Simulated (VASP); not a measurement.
# Rb2Pd (Fmmm) in VASP: further runs

The runs below take Rb2Pd through single point, with PBEsol.

Program: VASP 6.6.1. These are calculated values, not measurements. Logs are shortened: lines on timing, memory, paths and dates and some standing lists are left out, and cuts for length are marked.

**1. The cell of the first run**

The structure is orthorhombic, space group Fmmm (No. 69). Conventional cell: a = 7.174 Å, b = 7.972 Å, c = 8.769 Å, α = 90.00°, β = 90.00°, γ = 90.00°. Rb (site symmetry 222) has 4 Pd at 3.46 Å and 6 Rb at 3.59 to 4.38 Å within 4.6 Å. Pd (site symmetry mmm) has 8 Rb at 3.46 Å within 4.6 Å.

**2. Single point, PBEsol**

Input file INCAR:

```
SYSTEM = Rb2Pd
  PREC = Accurate
  ENCUT = 520
  EDIFF = 1E-7
  ISMEAR = 0
  SIGMA = 0.05
  LREAL = .False.
  LASPH = .True.
  NELM = 100
  ALGO = Normal
  ISIF = 2
  LWAVE = .False.
  LCHARG = .True.
  GGA = PS
  LELF = .True.
  LVHAR = .True.
  NBANDS = 21
```

Input file KPOINTS:

```
Automatic mesh
0
Gamma
  6 6 6
  0 0 0
```

Input file POSCAR:

```
Rb2Pd
1.0
    0.0000000000      4.3843579179      3.9857799254
    3.5872019329      0.0000000000      3.9857799254
    3.5872019329      4.3843579179      0.0000000000
Rb Pd
2 1
Direct
    0.2500000000      0.2500000000      0.2500000000
    0.7500000000      0.7500000000      0.7500000000
    0.0000000000      0.0000000000      0.0000000000
```

Potentials or basis: VASP PAW PBE potentials, release 64 (Rb_sv, Pd).

Command:

```bash
cat potpaw_PBE.64/Rb_sv/POTCAR potpaw_PBE.64/Pd/POTCAR > POTCAR
mpirun -np 1 vasp_std > vasp.out
```

OUTCAR:

```text
SYSTEM = Rb2Pd
   PREC = Accurate
   ENCUT = 520
   EDIFF = 1E-7
   ISMEAR = 0
   LREAL = .False.
   LASPH = .True.
   NELM = 100
   ISIF = 2
   GGA = PS

 ion  position               nearest neighbor table
   1  0.250  0.250  0.250-   3 3.46   3 3.46   3 3.46   3 3.46   2 3.59   2 3.59   2 3.99   2 3.99
                             2 4.38   2 4.38
   2  0.750  0.750  0.750-   3 3.46   3 3.46   3 3.46   3 3.46   1 3.59   1 3.59   1 3.99   1 3.99
                             1 4.38   1 4.38
   3  0.000  0.000  0.000-   2 3.46   2 3.46   1 3.46   2 3.46   1 3.46   1 3.46   1 3.46   2 3.46

  LATTYP: Found a face centered orthorhombic cell.
 ALAT       =     7.1744038658
 B/A-ratio  =     1.1111111111
 C/A-ratio  =     1.2222222222

  Lattice vectors:

 A1 = (   0.0000000000,   4.3843579179,  -3.9857799254)
 A2 = (   3.5872019329,   4.3843579179,   0.0000000000)
 A3 = (   3.5872019329,   0.0000000000,  -3.9857799254)

Analysis of symmetry for initial positions (statically):
=====================================================================
 Subroutine PRICEL returns:
 Original cell was already a primitive cell.

 Routine SETGRP: Setting up the symmetry group for a
 face centered orthorhombic supercell.

 Subroutine GETGRP returns: Found  8 space group operations
 (whereof  8 operations were pure point group operations)
 out of a pool of  8 trial point group operations.

The static configuration has the point symmetry D_2h.

Analysis of symmetry for dynamics (positions and initial velocities):
=====================================================================
 Subroutine PRICEL returns:
 Original cell was already a primitive cell.

 Routine SETGRP: Setting up the symmetry group for a
 face centered orthorhombic supercell.

 Subroutine GETGRP returns: Found  8 space group operations
 (whereof  8 operations were pure point group operations)
 out of a pool of  8 trial point group operations.

The dynamic configuration has the point symmetry D_2h.

 Subroutine INISYM returns: Found  8 space group operations
 (whereof  8 operations are pure point group operations),
 and found     1 'primitive' translations

----------------------------------------------------------------------------------------

                                     Primitive cell

  volume of cell :     125.3733

  direct lattice vectors                    reciprocal lattice vectors
     0.000000000  4.384357918  3.985779925    -0.139384403  0.114041784  0.125445963
     3.587201933  0.000000000  3.985779925     0.139384403 -0.114041784  0.125445963
     3.587201933  4.384357918  0.000000000     0.139384403  0.114041784 -0.125445963

  length of vectors
     5.925287838  5.362318465  5.664857638     0.219477174  0.219477174  0.219477174

  position of ions in fractional coordinates (direct lattice)
     0.250000000  0.250000000  0.250000000
     0.750000000  0.750000000  0.750000000
     0.000000000  0.000000000  0.000000000

  ion indices of the primitive-cell ions
   primitive index   ion index
                 1           1
                 2           2
                 3           3

----------------------------------------------------------------------------------------

 KPOINTS: Automatic mesh

Automatic generation of k-mesh.
 Grid dimensions read from file:
 generate k-points for:    6    6    6

 Generating k-lattice:

  Cartesian coordinates                     Fractional coordinates (reciprocal lattice)
    -0.023230734  0.019006964  0.020907660     0.166666667 -0.000000000  0.000000000
     0.023230734 -0.019006964  0.020907660    -0.000000000  0.166666667  0.000000000
     0.023230734  0.019006964 -0.020907660     0.000000000  0.000000000  0.166666667

  Length of vectors
     0.036579529  0.036579529  0.036579529

  Shift w.r.t. Gamma in fractional coordinates (k-lattice)
     0.000000000  0.000000000  0.000000000

 Subroutine IBZKPT returns following result:
 ===========================================

 Found     46 irreducible k-points:

 Following reciprocal coordinates:
            Coordinates               Weight
  0.000000  0.000000  0.000000      1.000000
  0.166667 -0.000000  0.000000      8.000000
  0.333333  0.000000  0.000000      8.000000
  0.500000  0.000000 -0.000000      4.000000
  0.166667  0.166667  0.000000      2.000000
  0.333333  0.166667  0.000000      8.000000
[... 16 lines left out ...]
 -0.166667  0.166667  0.166667      8.000000
  0.500000  0.333333  0.166667      4.000000
 [... further k-points ...]
   k-points           NKPTS =     46   k-points in BZ     NKDIM =     46   number of bands    NBANDS=     21
   number of dos      NEDOS =    301   number of ions     NIONS =      3
   total plane-waves  NPLWV =  80640
   dimension x,y,z NGX =    48 NGY =   40 NGZ =   42
   dimension x,y,z NGXF=    96 NGYF=   80 NGZF=   84
   ions per type =               2   1
   NGX,Y,Z   is equivalent  to a cutoff of  13.47, 12.40, 12.33 a.u.
   NGXF,Y,Z  is equivalent  to a cutoff of  26.93, 24.80, 24.65 a.u.
 SYSTEM =  Rb2Pd
   PREC   = accura    normal or accurate (medium, high low for compatibility)
   ISTART =      0    job   : 0-new  1-cont  2-samecut
   ICHARG =      2    charge: 1-file 2-atom 10-const
   ISPIN  =      1    spin polarized calculation?
   LNONCOLLINEAR =      F non collinear calculations
   LSORBIT =      F    spin-orbit coupling
   LASPH  =      T    aspherical Exc in radial PAW
   ENCUT  =  520.0 eV  38.22 Ry    6.18 a.u.  11.02  9.97 10.53*2*pi/ulx,y,z
   NELM   =    100;   NELMIN=  2; NELMDL= -5     # of ELM steps
   EDIFF  = 0.1E-06   stopping-criterion for ELM
   LREAL  =      F    real-space projection
   EDIFFG = 0.1E-05   stopping-criterion for IOM
   NSW    =      0    number of steps for IOM
   IBRION =     -1    ionic relax: 0-MD 1-quasi-New 2-CG
   NFREE  =      0    steps in history (QN), initial steepest desc. (CG)
   ISIF   =      2    stress and relaxation
   ISYM   =      2    0-nonsym 1-usesym 2-fastsym
   POTIM  = 0.5000    time-step for ionic-motion
   TEBEG  =    0.0;   TEEND  =   0.0 temperature during run
   PSTRESS=    0.0 pullay stress
   NELECT =      28.0000    total number of electrons
   NUPDOWN=      -1.0000    fix difference up-down
   EMIN   =  10.00;   EMAX   =-10.00  energy-range for DOS
   EFERMI =   0.00;   METHOD = LEGACY
[... 10 lines left out ...]
   GGA     = PS    functional components
   LHFCALC =     F    Hartree Fock is set to
   AEXX    =    0.0000 exact exchange contribution
   IVDW    =     0    specifies the selected vdW correction
   LEPSILON=     F    determine dielectric tensor
   LRPA    =     F    only Hartree local field effects (RPA)
 non-spin polarized calculation
 Gauss-broadening in eV      SIGMA  =   0.05
  energy-cutoff  :      520.00
  volume of cell :      125.37
 maximum number of plane-waves:      3415
 NGX is ok and might be reduce to    48
   NGX = 23   NGY = 19   NGZ = 21

 number of electron      27.9999999 magnetization

 Free energy of the ion-electron system (eV)
  ---------------------------------------------------
  ext. energy  EPLUGINS =         0.00000000
  ---------------------------------------------------
  free energy    TOTEN  =        -7.23454004 eV

  energy without entropy =       -7.23454004  energy(sigma->0) =       -7.23454004

 E-fermi :   1.2382     XC(G=0):  -7.5897

 val. band max:        0.9763315045   @ k =   0.5000   0.5000   0.0000
 cond. band min:       1.4497777958   @ k =   0.5000   0.0000   0.5000
 fundamental gap:      0.4734462914
 Fermi energy:         1.2381593211

 k-point     1 :       0.0000    0.0000    0.0000
  band No.  band energies     occupation
      1     -26.4812      2.00000
      2     -26.3526      2.00000
      3     -11.0913      2.00000
      4     -10.6941      2.00000
      5     -10.4843      2.00000
      6     -10.4720      2.00000
[... 13 lines left out ...]
     20       5.9371      0.00000
     21       7.8055      0.00000

 k-point     2 :       0.1667   -0.0000    0.0000
  band No.  band energies     occupation
      1     -26.4724      2.00000
      2     -26.3611      2.00000
      3     -11.0400      2.00000
      4     -10.6797      2.00000
      5     -10.4859      2.00000
      6     -10.4782      2.00000
[... 13 lines left out ...]
     20       6.7069      0.00000
     21       7.2311      0.00000

 k-point     3 :       0.3333    0.0000    0.0000
  band No.  band energies     occupation
      1     -26.4486      2.00000
      2     -26.3844      2.00000
      3     -10.8961      2.00000
      4     -10.6382      2.00000
      5     -10.5097      2.00000
      6     -10.4895      2.00000
[... 13 lines left out ...]
     20       6.2346      0.00000
     21       6.8446      0.00000

 k-point     4 :       0.5000    0.0000   -0.0000
  band No.  band energies     occupation
      1     -26.4165      2.00000
      2     -26.4163      2.00000
      3     -10.6928      2.00000
      4     -10.6845      2.00000
      5     -10.5776      2.00000
      6     -10.5689      2.00000
[... 13 lines left out ...]
     20       5.9596      0.00000
     21       6.6088      0.00000

 k-point     5 :       0.1667    0.1667    0.0000
  band No.  band energies     occupation
      1     -26.4736      2.00000
      2     -26.3595      2.00000
      3     -11.1081      2.00000
      4     -10.5945      2.00000
      5     -10.5378      2.00000
      6     -10.4977      2.00000
[... 13 lines left out ...]
     20       6.9235      0.00000
     21       6.9501      0.00000

 k-point     6 :       0.3333    0.1667    0.0000
  band No.  band energies     occupation
      1     -26.4595      2.00000
      2     -26.3731      2.00000
      3     -11.0691      2.00000
      4     -10.6517      2.00000
      5     -10.5101      2.00000
      6     -10.5026      2.00000
[... 13 lines left out ...]
     20       6.2695      0.00000
     21       6.6109      0.00000

 k-point     7 :       0.5000    0.1667    0.0000
  band No.  band energies     occupation
      1     -26.4339      2.00000
      2     -26.3984      2.00000
      3     -10.9289      2.00000
      4     -10.7342      2.00000
      5     -10.5200      2.00000
      6     -10.4612      2.00000
[... 13 lines left out ...]
     20       6.2064      0.00000
     21       6.4847      0.00000
[... 291 lines left out ...]
      1     -26.4712      2.00000
      2     -26.3616      2.00000
      3     -11.1153      2.00000
      4     -10.5992      2.00000
      5     -10.5375      2.00000
      6     -10.5165      2.00000
[... 13 lines left out ...]
     20       6.3028      0.00000
     21       7.4834      0.00000

 k-point    21 :       0.5000    0.1667    0.1667
  band No.  band energies     occupation
      1     -26.4554      2.00000
      2     -26.3768      2.00000
      3     -11.0838      2.00000
      4     -10.6391      2.00000
      5     -10.5536      2.00000
      6     -10.5113      2.00000
[... 13 lines left out ...]
     20       5.9236      0.00000
     21       6.8292      0.00000

 k-point    22 :      -0.3333    0.1667    0.1667
  band No.  band energies     occupation
      1     -26.4295      2.00000
      2     -26.4028      2.00000
      3     -10.9466      2.00000
      4     -10.7158      2.00000
      5     -10.5635      2.00000
      6     -10.4341      2.00000
[... 13 lines left out ...]
     20       6.1785      0.00000
     21       6.3803      0.00000

 k-point    23 :      -0.1667    0.1667    0.1667
  band No.  band energies     occupation
      1     -26.4327      2.00000
      2     -26.4002      2.00000
      3     -10.7487      2.00000
      4     -10.7258      2.00000
      5     -10.6502      2.00000
      6     -10.5494      2.00000
[... 13 lines left out ...]
     20       6.4386      0.00000
     21       6.6795      0.00000

 k-point    24 :       0.5000    0.3333    0.1667
  band No.  band energies     occupation
      1     -26.4563      2.00000
      2     -26.3754      2.00000
      3     -11.1515      2.00000
      4     -10.7737      2.00000
      5     -10.4929      2.00000
      6     -10.4787      2.00000
[... 13 lines left out ...]
     20       5.8181      0.00000
     21       6.2281      0.00000

 [... further k-points ...]
[... 5 lines left out ...]
  --------------------------------------------------------------------------------------
  -------------------------------------------------------------------------------------
  Total        1.3796494     -1.3876052      0.0785724      0.0000000      0.0000000      0.0000000
  in kB       17.6308873    -17.7325565      1.0040969      0.0000000      0.0000000      0.0000000
  external PRESSURE =       0.3008093 kB  Pullay stress =       0.0000000 kB

 VOLUME and BASIS-vectors are now :
 -----------------------------------------------------------------------------
  energy-cutoff  :      520.00
  volume of cell :      125.37
      direct lattice vectors                 reciprocal lattice vectors
     0.000000000  4.384357918  3.985779925    -0.139384403  0.114041784  0.125445963
     3.587201933  0.000000000  3.985779925     0.139384403 -0.114041784  0.125445963
     3.587201933  4.384357918  0.000000000     0.139384403  0.114041784 -0.125445963

 POSITION                                       TOTAL-FORCE (eV/Angst)
 -----------------------------------------------------------------------------------
      1.79360      2.19218      1.99289         0.000000     -0.000000     -0.000000
      5.38080      6.57654      5.97867        -0.000000      0.000000      0.000000
      0.00000      0.00000      0.00000         0.000000      0.000000     -0.000000
 -----------------------------------------------------------------------------------
    total drift:                               -0.000000     -0.000000      0.000000

  FREE ENERGIE OF THE ION-ELECTRON SYSTEM (eV)
  ---------------------------------------------------
  free  energy   TOTEN  =        -7.2345400400 eV

  energy  without entropy=       -7.2345400400  energy(sigma->0) =       -7.23454004
```

Run time: 1.9 min. Hardware: 1 thread of Intel Xeon Platinum 8259CL at 2.50GHz (Skylake/Cascade Lake), shared host; peak memory 0.32 GiB.

What came out:

```yaml
Free_energy: -7.2345 eV
Pressure: 0.0 GPa
Band_gap_on_the_k_mesh: 0.47 eV, indirect (least direct gap 0.66 eV)
```

Levels at points of the mesh, in eV from the valence-band top:
| k point | band 12 | band 13 | band 14 | band 15 | band 16 | band 17 |
| --- | --- | --- | --- | --- | --- | --- |
| (0.00, 0.00, 0.00) | -0.73 | -0.69 | -0.66 | 1.99 | 2.40 | 2.77 |
| (0.50, 0.00, 0.00) | -0.72 | -0.69 | -0.40 | 0.83 | 2.88 | 3.63 |
| (0.50, 0.50, 0.00) | -0.74 | -0.68 | 0.00 | 0.84 | 2.49 | 3.64 |
| (0.50, 0.00, 0.50) | -0.79 | -0.67 | -0.19 | 0.47 | 2.33 | 4.06 |
| (0.00, 0.50, 0.50) | -0.70 | -0.64 | -0.02 | 1.23 | 2.75 | 3.27 |

Caveat: the cell differs from its parent crystal (strain +e along x and -e along y -0.1000, strain +e along z and -e/2 along x and y +0.0000); the PAW data sets were made with another functional, which shifts forces and pressure a little.

**3. Single point, PBEsol**

Input file INCAR:

```
PREC     = Accurate       # precision mode
ENCUT    = 520            # plane-wave cutoff, eV
EDIFF    = 1E-6           # SCF threshold, eV
ISMEAR   = 0              # smearing method
SIGMA    = 0.05           # smearing width, eV
LREAL    = False          # projectors in reciprocal space
LASPH    = True           # aspherical terms in the spheres
NELM     = 100            # most SCF steps
ALGO     = Normal         # electronic algorithm
ISIF     = 2              # what is computed and relaxed
LWAVE    = False          # write WAVECAR
LCHARG   = False          # write CHGCAR
GGA      = PS             # functional
NBANDS   = 21             # bands
```

Input file KPOINTS:

```
regular mesh
0
Gamma
  6 6 6
```

Input file POSCAR:

```
Rb2Pd
1.0
    0.0000000000      4.2847134198      3.7864909291
    3.8861354273      0.0000000000      3.7864909291
    3.8861354273      4.2847134198      0.0000000000
Rb Pd
2 1
Direct
    0.2500000000      0.2500000000      0.2500000000
    0.7500000000      0.7500000000      0.7500000000
    0.0000000000      0.0000000000      0.0000000000
```

Potentials or basis: VASP PAW PBE potentials, release 64 (Rb_sv, Pd).

Command:

```bash
cat potpaw_PBE.64/Rb_sv/POTCAR potpaw_PBE.64/Pd/POTCAR > POTCAR
mpirun -np 1 vasp_std > vasp.out
```

It took 1.7 min on 1 thread of Intel Xeon Platinum 8259CL at 2.50GHz (Skylake/Cascade Lake), shared host; peak memory 0.35 GiB.

The run converged. Its results:

| Property | Result |
| --- | --- |
| Free energy | -7.3119 eV |
| Pressure | 0.0 GPa |
| Band gap on the k mesh | 0.57 eV, indirect (least direct gap 0.71 eV) |

Stress tensor (GPa, compression positive):
```
 0.45  0.00  0.00
 0.00 -1.29  0.00
 0.00  0.00  0.85
```

Levels at points of the mesh, in eV from the valence-band top:
```tsv
k point	band 10	band 11	band 12	band 13	band 14	band 15	band 16	band 17	band 18	band 19
(0.00, 0.00, 0.00)	-0.91	-0.77	-0.70	-0.69	-0.66	2.09	2.49	2.58	4.02	4.22
(0.50, 0.00, 0.00)	-0.82	-0.78	-0.72	-0.69	-0.41	0.84	3.01	3.55	4.35	4.85
(0.50, 0.50, 0.00)	-0.87	-0.73	-0.72	-0.67	0.00	1.03	2.59	3.46	3.53	4.00
(0.50, 0.00, 0.50)	-0.89	-0.79	-0.78	-0.67	-0.14	0.57	2.36	4.00	4.03	4.24
(0.00, 0.50, 0.50)	-0.89	-0.74	-0.73	-0.68	0.00	0.93	2.53	3.55	3.64	4.13
```

Caveat: the cell differs from its parent crystal (strain +e along x and -e along y -0.0500, strain +e along z and -e/2 along x and y -0.0500); the PAW data sets were made with another functional, which shifts forces and pressure a little. A k mesh can miss the band edges.

**4. Single point, PBEsol**

Input file INCAR:

```
SYSTEM = Rb2Pd
  PREC = Accurate
  ENCUT = 520
  EDIFF = 1E-6
  ISMEAR = 0
  SIGMA = 0.05
  LREAL = .FALSE.
  LASPH = .TRUE.
  NELM = 100
  ALGO = Normal
  ISIF = 2
  LWAVE = .FALSE.
  LCHARG = .FALSE.
  GGA = PS
  NBANDS = 21
```

Input file KPOINTS:

```
Automatic mesh
0
G
  6 6 6
  0 0 0
```

Input file POSCAR:

```
Rb2Pd
1.0
    0.0000000000      4.1850689217      3.9857799254
    3.7864909291      0.0000000000      3.9857799254
    3.7864909291      4.1850689217      0.0000000000
Rb Pd
2 1
Direct
    0.2500000000      0.2500000000      0.2500000000
    0.7500000000      0.7500000000      0.7500000000
    0.0000000000      0.0000000000      0.0000000000
```

Command:

```bash
cat potpaw_PBE.64/Rb_sv/POTCAR potpaw_PBE.64/Pd/POTCAR > POTCAR
mpirun -np 1 vasp_std > vasp.out
```

Wall time 1.8 min (1 thread of Intel Xeon Platinum 8259CL at 2.50GHz (Skylake/Cascade Lake), shared host); peak memory 0.34 GiB.

It converged, with:

- Free energy: -7.3364 eV
- Pressure: 0.0 GPa
- Band gap on the k mesh: 0.68 eV, indirect (least direct gap 0.76 eV)

Stress tensor (GPa, compression positive):
```
 0.83  0.00  0.00
 0.00 -0.84  0.00
 0.00  0.00  0.03
```

Levels at points of the mesh, in eV from the valence-band top:
| k point | band 12 | band 13 | band 14 | band 15 | band 16 | band 17 |
| --- | --- | --- | --- | --- | --- | --- |
| (0.00, 0.00, 0.00) | -0.69 | -0.67 | -0.65 | 2.21 | 2.41 | 2.59 |
| (0.50, 0.00, 0.00) | -0.71 | -0.69 | -0.41 | 0.85 | 3.10 | 3.49 |
| (0.50, 0.50, 0.00) | -0.70 | -0.69 | -0.02 | 0.86 | 2.49 | 3.67 |
| (0.50, 0.00, 0.50) | -0.75 | -0.67 | -0.09 | 0.68 | 2.41 | 3.89 |
| (0.00, 0.50, 0.50) | -0.70 | -0.67 | 0.00 | 1.04 | 2.60 | 3.49 |

Caveat: the cell differs from its parent crystal (strain +e along x and -e along y -0.0500, strain +e along z and -e/2 along x and y +0.0000); the PAW data sets were made with another functional, which shifts forces and pressure a little. A k mesh can miss the band edges.

**5. Overview**

```csv
cell,gap on the mesh (eV),pressure (GPa)
"a = 5.925, b = 5.362, c = 5.665 Å, angles 64.9, 55.1, 60.0°, 3 atoms",0.47,0.0
"a = 5.718, b = 5.426, c = 5.785 Å, angles 61.2, 56.3, 62.5°, 3 atoms",0.57,0.0
"a = 5.779, b = 5.498, c = 5.644 Å, angles 62.5, 57.5, 60.0°, 3 atoms",0.68,0.0
```

Alike in all rows: task single point; level PBEsol; potentials or basis VASP PAW PBE potentials, release 64 (Rb_sv, Pd); no spin polarisation; k mesh 6 × 6 × 6; cutoff (eV) 520; smearing gaussian 0.05 eV.

Caveats: the PAW data sets were made with another functional, which shifts forces and pressure a little.

Absolute energies hang on the potentials; compare differences alone.
